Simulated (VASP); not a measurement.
Here is a VASP 6.6.1 calculation.

POSCAR

```
Ba2HN
1.0
    2.0130000000      1.1622060919      6.8310000000
   -2.0130000000      1.1622060919      6.8310000000
    0.0000000000     -2.3244121838      6.8310000000
Ba N H
2 1 1
Direct
    0.7599600000      0.7599600000      0.7599600000
    0.2400400000      0.2400400000      0.2400400000
    0.5000000000      0.5000000000      0.5000000000
    0.0000000000      0.0000000000      0.0000000000
```

INCAR.step1

```
  PREC = Accurate
  ENCUT = 450
  EDIFF = 1E-8
  ISMEAR = 0
  SIGMA = 0.01
  LREAL = F
  LASPH = T
  NELM = 60
  ALGO = Normal
  LWAVE = T
  LCHARG = F
  GGA = PE
```

File INCAR.step2:

```
  PREC = Accurate
  ENCUT = 450
  EDIFF = 1E-8
  ISMEAR = 0
  SIGMA = 0.01
  LREAL = F
  LASPH = T
  NELM = 1
  ALGO = Exact
  LWAVE = T
  LCHARG = F
  GGA = PE
  NBANDS = 335
  LOPTICS = T
  ISTART = 1
```

Contents of INCAR.step3:

```
  PREC = Accurate
  ENCUT = 450
  EDIFF = 1E-8
  ISMEAR = 0
  SIGMA = 0.01
  LREAL = F
  LASPH = T
  ALGO = EVGW
  LWAVE = F
  LCHARG = F
  GGA = PE
  NELMGW = 4
  NBANDS = 335
  ENCUTGW = 100
  NOMEGA = 48
  PRECFOCK = Fast
  ISTART = 1
  NBANDSGW = 21
```

The input KPOINTS:

```
regular mesh
0
Gamma
  3 3 3
```

Potentials or basis: VASP PAW PBE potentials, release 64 (Ba_sv_GW, N_GW, H_GW).

Command:

```console
$ cat potpaw_PBE.64/Ba_sv_GW/POTCAR potpaw_PBE.64/N_GW/POTCAR potpaw_PBE.64/H_GW/POTCAR > POTCAR
$ cp INCAR.step1 INCAR
$ mpirun -np 1 vasp_std > vasp.out
$ cp INCAR.step2 INCAR
$ mpirun -np 1 vasp_std > vasp.out
$ cp INCAR.step3 INCAR
$ mpirun -np 1 vasp_std > vasp.out
```

(1) What does it give for the quasiparticle gap?

(2) Estimate the least direct quasiparticle gap.

(3) What does it give for the band gap on the k mesh, mean-field level?

Answers

(1) 2.63 eV.

(2) 2.72 eV.

(3) 1.62 eV, indirect (least direct gap 1.68 eV).

Caveat: the k mesh is coarse (spacing up to 0.61 Å⁻¹), so the values aren't converged; bands, screening cutoff and mesh are small and nothing is extrapolated, so the quasiparticle values aren't converged; spin-orbit coupling is left out, which moves the levels of the heavy elements; an odd mesh through Γ misses points on the zone boundary, where band edges often lie.

The VASP run behind this (4 atoms in its input) took 35 min (wall time) on one MPI rank of Intel Xeon Platinum 8488C (Sapphire Rapids). The host was shared with other jobs, which can slow a run.
